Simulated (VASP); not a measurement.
# Sc2CO (R-3m) in VASP: notebook

The runs below take Sc2CO through single point, with PBEsol.

Everything below comes from runs of VASP 6.6.1. Logs are shortened: lines on timing, memory, paths and dates and some standing lists are left out, and cuts for length are marked.

### 1 The cell of the first run

Symmetry: R-3m, No. 166, trigonal system. Conventional cell: a = 3.243 Å, b = 3.243 Å, c = 15.870 Å, α = 90.00°, β = 90.00°, γ = 120.00°. Within 3.0 Å of Sc (site symmetry 3m) lie 3 C at 2.26 Å and 3 O at 2.33 Å. C (site symmetry -3m) has 6 Sc at 2.26 Å within 3.0 Å. O (site symmetry -3m) has 6 Sc at 2.33 Å within 3.1 Å.

### 2 Single point, PBEsol

INCAR reads:

```
SYSTEM = Sc2CO
PREC = Accurate
ENCUT = 520
EDIFF = 1E-6
ISMEAR = -1
SIGMA = 0.05
LREAL = .False.
LASPH = .True.
NELM = 80
ALGO = Normal
ISIF = 2
LWAVE = .False.
LCHARG = .True.
GGA = PS
LELF = .True.
LVHAR = .True.
NBANDS = 24
```

KPOINTS reads:

```
regular mesh
0
Gamma
  6 6 6
  0 0 0
```

POSCAR reads:

```
Sc2CO
1.0
    1.6213900000      0.9361100000      5.2900600000
   -1.6213900000      0.9361100000      5.2900600000
    0.0000000000     -1.8722200000      5.2900600000
Sc C O
2 1 1
Direct
    0.2464100000      0.2464100000      0.2464100000
    0.7535900000      0.7535900000      0.7535900000
    0.5000000000      0.5000000000      0.5000000000
    0.0000000000      0.0000000000      0.0000000000
```

Potentials or basis: VASP PAW PBE potentials, release 64 (Sc_sv, C, O).

The run is started by

```
> cat potpaw_PBE.64/Sc_sv/POTCAR potpaw_PBE.64/C/POTCAR potpaw_PBE.64/O/POTCAR > POTCAR
> mpirun -np 1 vasp_std > vasp.out
```

OUTCAR:

```text
SYSTEM = Sc2CO
   PREC = Accurate
   ENCUT = 520
   EDIFF = 1E-6
   ISMEAR = -1
   LREAL = .False.
   LASPH = .True.
   NELM = 80
   ISIF = 2
   GGA = PS

 ion  position               nearest neighbor table
   1  0.246  0.246  0.246-   3 2.26   3 2.26   3 2.26   4 2.33   4 2.33   4 2.33   2 3.15   2 3.15
                             2 3.15   2 3.33   2 3.33   2 3.33
   2  0.754  0.754  0.754-   3 2.26   3 2.26   3 2.26   4 2.33   4 2.33   4 2.33   1 3.15   1 3.15
                             1 3.15   1 3.33   1 3.33   1 3.33
   3  0.500  0.500  0.500-   1 2.26   1 2.26   2 2.26   2 2.26   1 2.26   2 2.26
   4  0.000  0.000  0.000-   2 2.33   2 2.33   1 2.33   1 2.33   2 2.33   1 2.33

  LATTYP: Found a trigonal (rhomboedric) cell.
 ALAT       =     5.6115899946
 COS(alpha) =     0.8330320394

  Lattice vectors:

 A1 = (   1.6213900000,   0.9361100000,   5.2900600000)
 A2 = (  -1.6213900000,   0.9361100000,   5.2900600000)
 A3 = (   0.0000000000,  -1.8722200000,   5.2900600000)

Analysis of symmetry for initial positions (statically):
=====================================================================
 Subroutine PRICEL returns:
 Original cell was already a primitive cell.

 Routine SETGRP: Setting up the symmetry group for a
 trigonal (rhombohedral) supercell.

 Subroutine GETGRP returns: Found 12 space group operations
 (whereof 12 operations were pure point group operations)
 out of a pool of 12 trial point group operations.

The static configuration has the point symmetry D_3d.

Analysis of symmetry for dynamics (positions and initial velocities):
=====================================================================
 Subroutine PRICEL returns:
 Original cell was already a primitive cell.

 Routine SETGRP: Setting up the symmetry group for a
 trigonal (rhombohedral) supercell.

 Subroutine GETGRP returns: Found 12 space group operations
 (whereof 12 operations were pure point group operations)
 out of a pool of 12 trial point group operations.

The dynamic configuration has the point symmetry D_3d.

 Subroutine INISYM returns: Found 12 space group operations
 (whereof 12 operations are pure point group operations),
 and found     1 'primitive' translations

----------------------------------------------------------------------------------------

                                     Primitive cell

  volume of cell :      48.1755

  direct lattice vectors                    reciprocal lattice vectors
     1.621390000  0.936110000  5.290060000     0.308377380  0.178041754  0.063011258
    -1.621390000  0.936110000  5.290060000    -0.308377380  0.178041754  0.063011258
     0.000000000 -1.872220000  5.290060000     0.000000000 -0.356083509  0.063011258

  length of vectors
     5.611589995  5.611589995  5.611590018     0.361615671  0.361615671  0.361615658

  position of ions in fractional coordinates (direct lattice)
     0.246410000  0.246410000  0.246410000
     0.753590000  0.753590000  0.753590000
     0.500000000  0.500000000  0.500000000
     0.000000000  0.000000000  0.000000000

  ion indices of the primitive-cell ions
   primitive index   ion index
                 1           1
                 2           2
                 3           3
                 4           4

----------------------------------------------------------------------------------------

 KPOINTS: regular mesh

Automatic generation of k-mesh.
 Grid dimensions read from file:
 generate k-points for:    6    6    6

 Generating k-lattice:

  Cartesian coordinates                     Fractional coordinates (reciprocal lattice)
     0.051396230  0.029673626  0.010501876     0.166666667 -0.000000000 -0.000000000
    -0.051396230  0.029673626  0.010501876    -0.000000000  0.166666667 -0.000000000
     0.000000000 -0.059347251  0.010501876    -0.000000000 -0.000000000  0.166666667

  Length of vectors
     0.060269278  0.060269278  0.060269276

  Shift w.r.t. Gamma in fractional coordinates (k-lattice)
     0.000000000  0.000000000  0.000000000

 Subroutine IBZKPT returns following result:
 ===========================================

 Found     32 irreducible k-points:

 Following reciprocal coordinates:
            Coordinates               Weight
  0.000000  0.000000  0.000000      1.000000
  0.166667 -0.000000 -0.000000      6.000000
  0.333333 -0.000000 -0.000000      6.000000
  0.500000  0.000000  0.000000      3.000000
  0.166667  0.166667  0.000000      6.000000
  0.333333  0.166667 -0.000000     12.000000
[... 16 lines left out ...]
  0.500000  0.500000  0.166667      6.000000
 -0.333333  0.500000  0.166667     12.000000
 [... further k-points ...]
   k-points           NKPTS =     32   k-points in BZ     NKDIM =     32   number of bands    NBANDS=     24
   number of dos      NEDOS =    301   number of ions     NIONS =      4
   total plane-waves  NPLWV =  74088
   dimension x,y,z NGX =    42 NGY =   42 NGZ =   42
   dimension x,y,z NGXF=    84 NGYF=   84 NGZF=   84
   ions per type =               2   1   1
   NGX,Y,Z   is equivalent  to a cutoff of  12.44, 12.44, 12.44 a.u.
   NGXF,Y,Z  is equivalent  to a cutoff of  24.89, 24.89, 24.89 a.u.
 SYSTEM =  Sc2CO
   PREC   = accura    normal or accurate (medium, high low for compatibility)
   ISTART =      0    job   : 0-new  1-cont  2-samecut
   ICHARG =      2    charge: 1-file 2-atom 10-const
   ISPIN  =      1    spin polarized calculation?
   LNONCOLLINEAR =      F non collinear calculations
   LSORBIT =      F    spin-orbit coupling
   LASPH  =      T    aspherical Exc in radial PAW
   ENCUT  =  520.0 eV  38.22 Ry    6.18 a.u.  10.43 10.43 10.43*2*pi/ulx,y,z
   NELM   =     80;   NELMIN=  2; NELMDL= -5     # of ELM steps
   EDIFF  = 0.1E-05   stopping-criterion for ELM
   LREAL  =      F    real-space projection
   EDIFFG = 0.1E-04   stopping-criterion for IOM
   NSW    =      0    number of steps for IOM
   IBRION =     -1    ionic relax: 0-MD 1-quasi-New 2-CG
   NFREE  =      0    steps in history (QN), initial steepest desc. (CG)
   ISIF   =      2    stress and relaxation
   ISYM   =      2    0-nonsym 1-usesym 2-fastsym
   POTIM  = 0.5000    time-step for ionic-motion
   TEBEG  =    0.0;   TEEND  =   0.0 temperature during run
   PSTRESS=    0.0 pullay stress
   NELECT =      32.0000    total number of electrons
   NUPDOWN=      -1.0000    fix difference up-down
   EMIN   =  10.00;   EMAX   =-10.00  energy-range for DOS
   EFERMI =   0.00;   METHOD = LEGACY
   ISMEAR =    -1;   SIGMA  =   0.05  broadening in eV -4-tet -1-fermi 0-gaus
   EFERMI_NEDOS =   21; number of points for ismear=-14 and -15
   IALGO  =     38    algorithm
   IMIX   =      4    mixing-type and parameters
     AMIX     =   0.40;   BMIX     =  1.00
     AMIX_MAG =   1.60;   BMIX_MAG =  1.00
  volume/ion in A,a.u.               =      12.04        81.28
  Fermi-wavevector in a.u.,A,eV,Ry     =   1.428399  2.699282 27.760274  2.040323
  Thomas-Fermi vector in A             =   2.548465
   LORBIT       =      0    0 simple, 1 ext, 2 COOP (PROOUT), +10 PAW based schemes
   GGA     = PS    functional components
   LHFCALC =     F    Hartree Fock is set to
   AEXX    =    0.0000 exact exchange contribution
   IVDW    =     0    specifies the selected vdW correction
   LEPSILON=     F    determine dielectric tensor
   LRPA    =     F    only Hartree local field effects (RPA)
 non-spin polarized calculation
  energy-cutoff  :      520.00
  volume of cell :       48.18
 maximum number of plane-waves:      1316
 NGX is ok and might be reduce to    42
   NGX = 21   NGY = 21   NGZ = 21

 number of electron      32.0000003 magnetization

 Free energy of the ion-electron system (eV)
  ---------------------------------------------------
  ext. energy  EPLUGINS =         0.00000000
  ---------------------------------------------------
  free energy    TOTEN  =       -35.93385669 eV

  energy without entropy =      -35.93160589  energy(sigma->0) =      -35.93273129

 E-fermi :   5.3523     XC(G=0): -11.7841

 val. band max:        5.2949695809   @ k =   0.1667   0.1667   0.1667
 cond. band min:       5.4948917724   @ k =   0.0000   0.0000   0.0000
 fundamental gap:      0.1999221916
 Fermi energy:         5.3523432233

 k-point     1 :       0.0000    0.0000    0.0000
  band No.  band energies     occupation
      1     -42.8883      2.00000
      2     -42.8067      2.00000
      3     -22.0198      2.00000
      4     -21.4408      2.00000
      5     -21.4408      2.00000
      6     -21.4108      2.00000
[... 16 lines left out ...]
     23       9.8183      0.00000
     24       9.8189      0.00000

 k-point     2 :       0.1667   -0.0000   -0.0000
  band No.  band energies     occupation
      1     -42.8701      2.00000
      2     -42.7995      2.00000
      3     -21.9514      2.00000
      4     -21.5424      2.00000
      5     -21.5137      2.00000
      6     -21.4621      2.00000
[... 16 lines left out ...]
     23       9.7808      0.00000
     24      10.3406      0.00000

 k-point     3 :       0.3333   -0.0000   -0.0000
  band No.  band energies     occupation
      1     -42.8299      2.00000
      2     -42.7887      2.00000
      3     -21.7970      2.00000
      4     -21.7473      2.00000
      5     -21.7310      2.00000
      6     -21.5036      2.00000
[... 16 lines left out ...]
     23      10.1267      0.00000
     24      10.5958      0.00000

 k-point     4 :       0.5000    0.0000    0.0000
  band No.  band energies     occupation
      1     -42.8005      2.00000
      2     -42.7924      2.00000
      3     -21.8559      2.00000
      4     -21.8458      2.00000
      5     -21.6312      2.00000
      6     -21.5844      2.00000
[... 16 lines left out ...]
     23      10.6036      0.00000
     24      10.7212      0.00000

 k-point     5 :       0.1667    0.1667    0.0000
  band No.  band energies     occupation
      1     -42.8689      2.00000
      2     -42.8007      2.00000
      3     -21.9440      2.00000
      4     -21.5559      2.00000
      5     -21.5153      2.00000
      6     -21.4744      2.00000
[... 451 lines left out ...]
 k-point    22 :      -0.1667    0.3333    0.1667
  band No.  band energies     occupation
      1     -42.8098      2.00000
      2     -42.7832      2.00000
      3     -21.8770      2.00000
      4     -21.8012      2.00000
      5     -21.6525      2.00000
      6     -21.6013      2.00000
[... 16 lines left out ...]
     23      10.4512      0.00000
     24      11.4887      0.00000

 k-point    23 :       0.5000    0.5000    0.1667
  band No.  band energies     occupation
      1     -42.8221      2.00000
      2     -42.7965      2.00000
      3     -21.8876      2.00000
      4     -21.8249      2.00000
      5     -21.5633      2.00000
      6     -21.5416      2.00000
[... 16 lines left out ...]
     23      10.2328      0.00000
     24      10.4272      0.00000

 k-point    24 :      -0.3333    0.5000    0.1667
  band No.  band energies     occupation
      1     -42.8038      2.00000
      2     -42.7891      2.00000
      3     -21.9221      2.00000
      4     -21.8338      2.00000
      5     -21.6158      2.00000
      6     -21.5526      2.00000
[... 16 lines left out ...]
     23      10.6641      0.00000
     24      10.8587      0.00000

 [... further k-points ...]
[... 5 lines left out ...]
  --------------------------------------------------------------------------------------
  -------------------------------------------------------------------------------------
  Total       -1.2995653     -1.2995654     -1.1978668      0.0000000     -0.0000000      0.0000000
  in kB      -43.2197699    -43.2197743    -39.8375732      0.0000000     -0.0000000      0.0000000
  external PRESSURE =     -42.0923725 kB  Pullay stress =       0.0000000 kB

 VOLUME and BASIS-vectors are now :
 -----------------------------------------------------------------------------
  energy-cutoff  :      520.00
  volume of cell :       48.18
      direct lattice vectors                 reciprocal lattice vectors
     1.621390000  0.936110000  5.290060000     0.308377380  0.178041754  0.063011258
    -1.621390000  0.936110000  5.290060000    -0.308377380  0.178041754  0.063011258
     0.000000000 -1.872220000  5.290060000     0.000000000 -0.356083509  0.063011258

 POSITION                                       TOTAL-FORCE (eV/Angst)
 -----------------------------------------------------------------------------------
      0.00000      0.00000      3.91057        -0.000000     -0.000000      0.087564
      0.00000      0.00000     11.95961        -0.000000     -0.000000     -0.087564
      0.00000      0.00000      7.93509         0.000000      0.000000      0.000000
      0.00000      0.00000      0.00000        -0.000000      0.000000      0.000000
 -----------------------------------------------------------------------------------
    total drift:                                0.000000      0.000000     -0.000000

  FREE ENERGIE OF THE ION-ELECTRON SYSTEM (eV)
  ---------------------------------------------------
  free  energy   TOTEN  =       -35.9338566913 eV

  energy  without entropy=      -35.9316058929  energy(sigma->0) =      -35.93273129
```

Wall time 2.2 min (1 thread of Intel Xeon Platinum 8488C (Sapphire Rapids), shared host); peak memory 0.27 GiB.

Results:

```
Free energy            : -35.9339 eV
Pressure               : -4.2 GPa
Largest force          : 0.088 eV/Å
Band gap on the k mesh : zero (bands 16 and 17 overlap by 0.39 eV)
```

Forces on the atoms (eV/Å):
```
Sc   0.000  0.000  0.088
Sc   0.000  0.000 -0.088
C    0.000  0.000  0.000
O    0.000  0.000  0.000
```

Stress tensor (GPa, compression positive):
```
-4.32  0.00  0.00
 0.00 -4.32  0.00
 0.00  0.00 -3.98
```

Levels at points of the mesh, in eV from the Fermi level:
```csv
k point,band 12,band 13,band 14,band 15,band 16,band 17,band 18,band 19,band 20,band 21
"(0.00, 0.00, 0.00)",-4.04,-4.04,-0.74,0.14,0.14,2.14,2.14,2.16,3.38,3.38
"(0.50, 0.00, 0.00)",-4.46,-4.16,-2.86,-1.55,-0.63,1.40,2.66,4.29,4.66,4.72
"(0.50, 0.50, 0.00)",-4.63,-4.24,-2.14,-0.88,-0.38,-0.24,4.33,4.38,4.41,4.57
"(0.50, 0.50, 0.50)",-3.89,-3.89,-2.60,-0.55,-0.55,2.53,2.59,2.91,2.91,3.43
```

Caveat: the k points lie up to 0.38 Å⁻¹ apart, too coarse for converged energies and pressures of a metal; the PAW data sets were made with another functional, which shifts forces and pressure a little.

### 3 Single point, PBEsol

INCAR reads:

```
  PREC = Accurate
  ENCUT = 520
  EDIFF = 1E-6
  ISMEAR = -1
  SIGMA = 0.05
  LREAL = False
  LASPH = True
  NELM = 80
  ALGO = Normal
  ISIF = 2
  LWAVE = False
  LCHARG = False
  GGA = PS
  NBANDS = 24
```

KPOINTS reads:

```
regular mesh
0
Gamma
  6 6 6
```

POSCAR is that of step 2.

Potentials or basis: VASP PAW PBE potentials, release 64 (Sc_sv, C, O).

The run is started by

```
> cat potpaw_PBE.64/Sc_sv/POTCAR potpaw_PBE.64/C/POTCAR potpaw_PBE.64/O/POTCAR > POTCAR
> mpirun -np 1 vasp_std > vasp.out
```

Wall time 2 min (1 thread of Intel Xeon Platinum 8488C (Sapphire Rapids), shared host); peak memory 0.27 GiB.

The run converged. Its results:

```
Free energy            : -35.9339 eV
Pressure               : -4.2 GPa
Largest force          : 0.088 eV/Å
Band gap on the k mesh : zero (bands 16 and 17 overlap by 0.39 eV)
```

Forces on the atoms (eV/Å):
```
Sc   0.000  0.000  0.088
Sc   0.000  0.000 -0.088
C    0.000  0.000  0.000
O    0.000  0.000  0.000
```

Stress tensor (GPa, compression positive):
```
-4.32  0.00  0.00
 0.00 -4.32  0.00
 0.00  0.00 -3.98
```

Levels at points of the mesh, in eV from the Fermi level:
```
           k point  band 14  band 15  band 16  band 17  band 18  band 19
(0.00, 0.00, 0.00)    -0.74     0.14     0.14     2.14     2.14     2.16
(0.50, 0.00, 0.00)    -2.86    -1.55    -0.63     1.40     2.66     4.29
(0.50, 0.50, 0.00)    -2.14    -0.88    -0.38    -0.24     4.33     4.38
(0.50, 0.50, 0.50)    -2.60    -0.55    -0.55     2.53     2.59     2.91
```

Caveat: the k points lie up to 0.38 Å⁻¹ apart, too coarse for converged energies and pressures of a metal; the PAW data sets were made with another functional, which shifts forces and pressure a little.
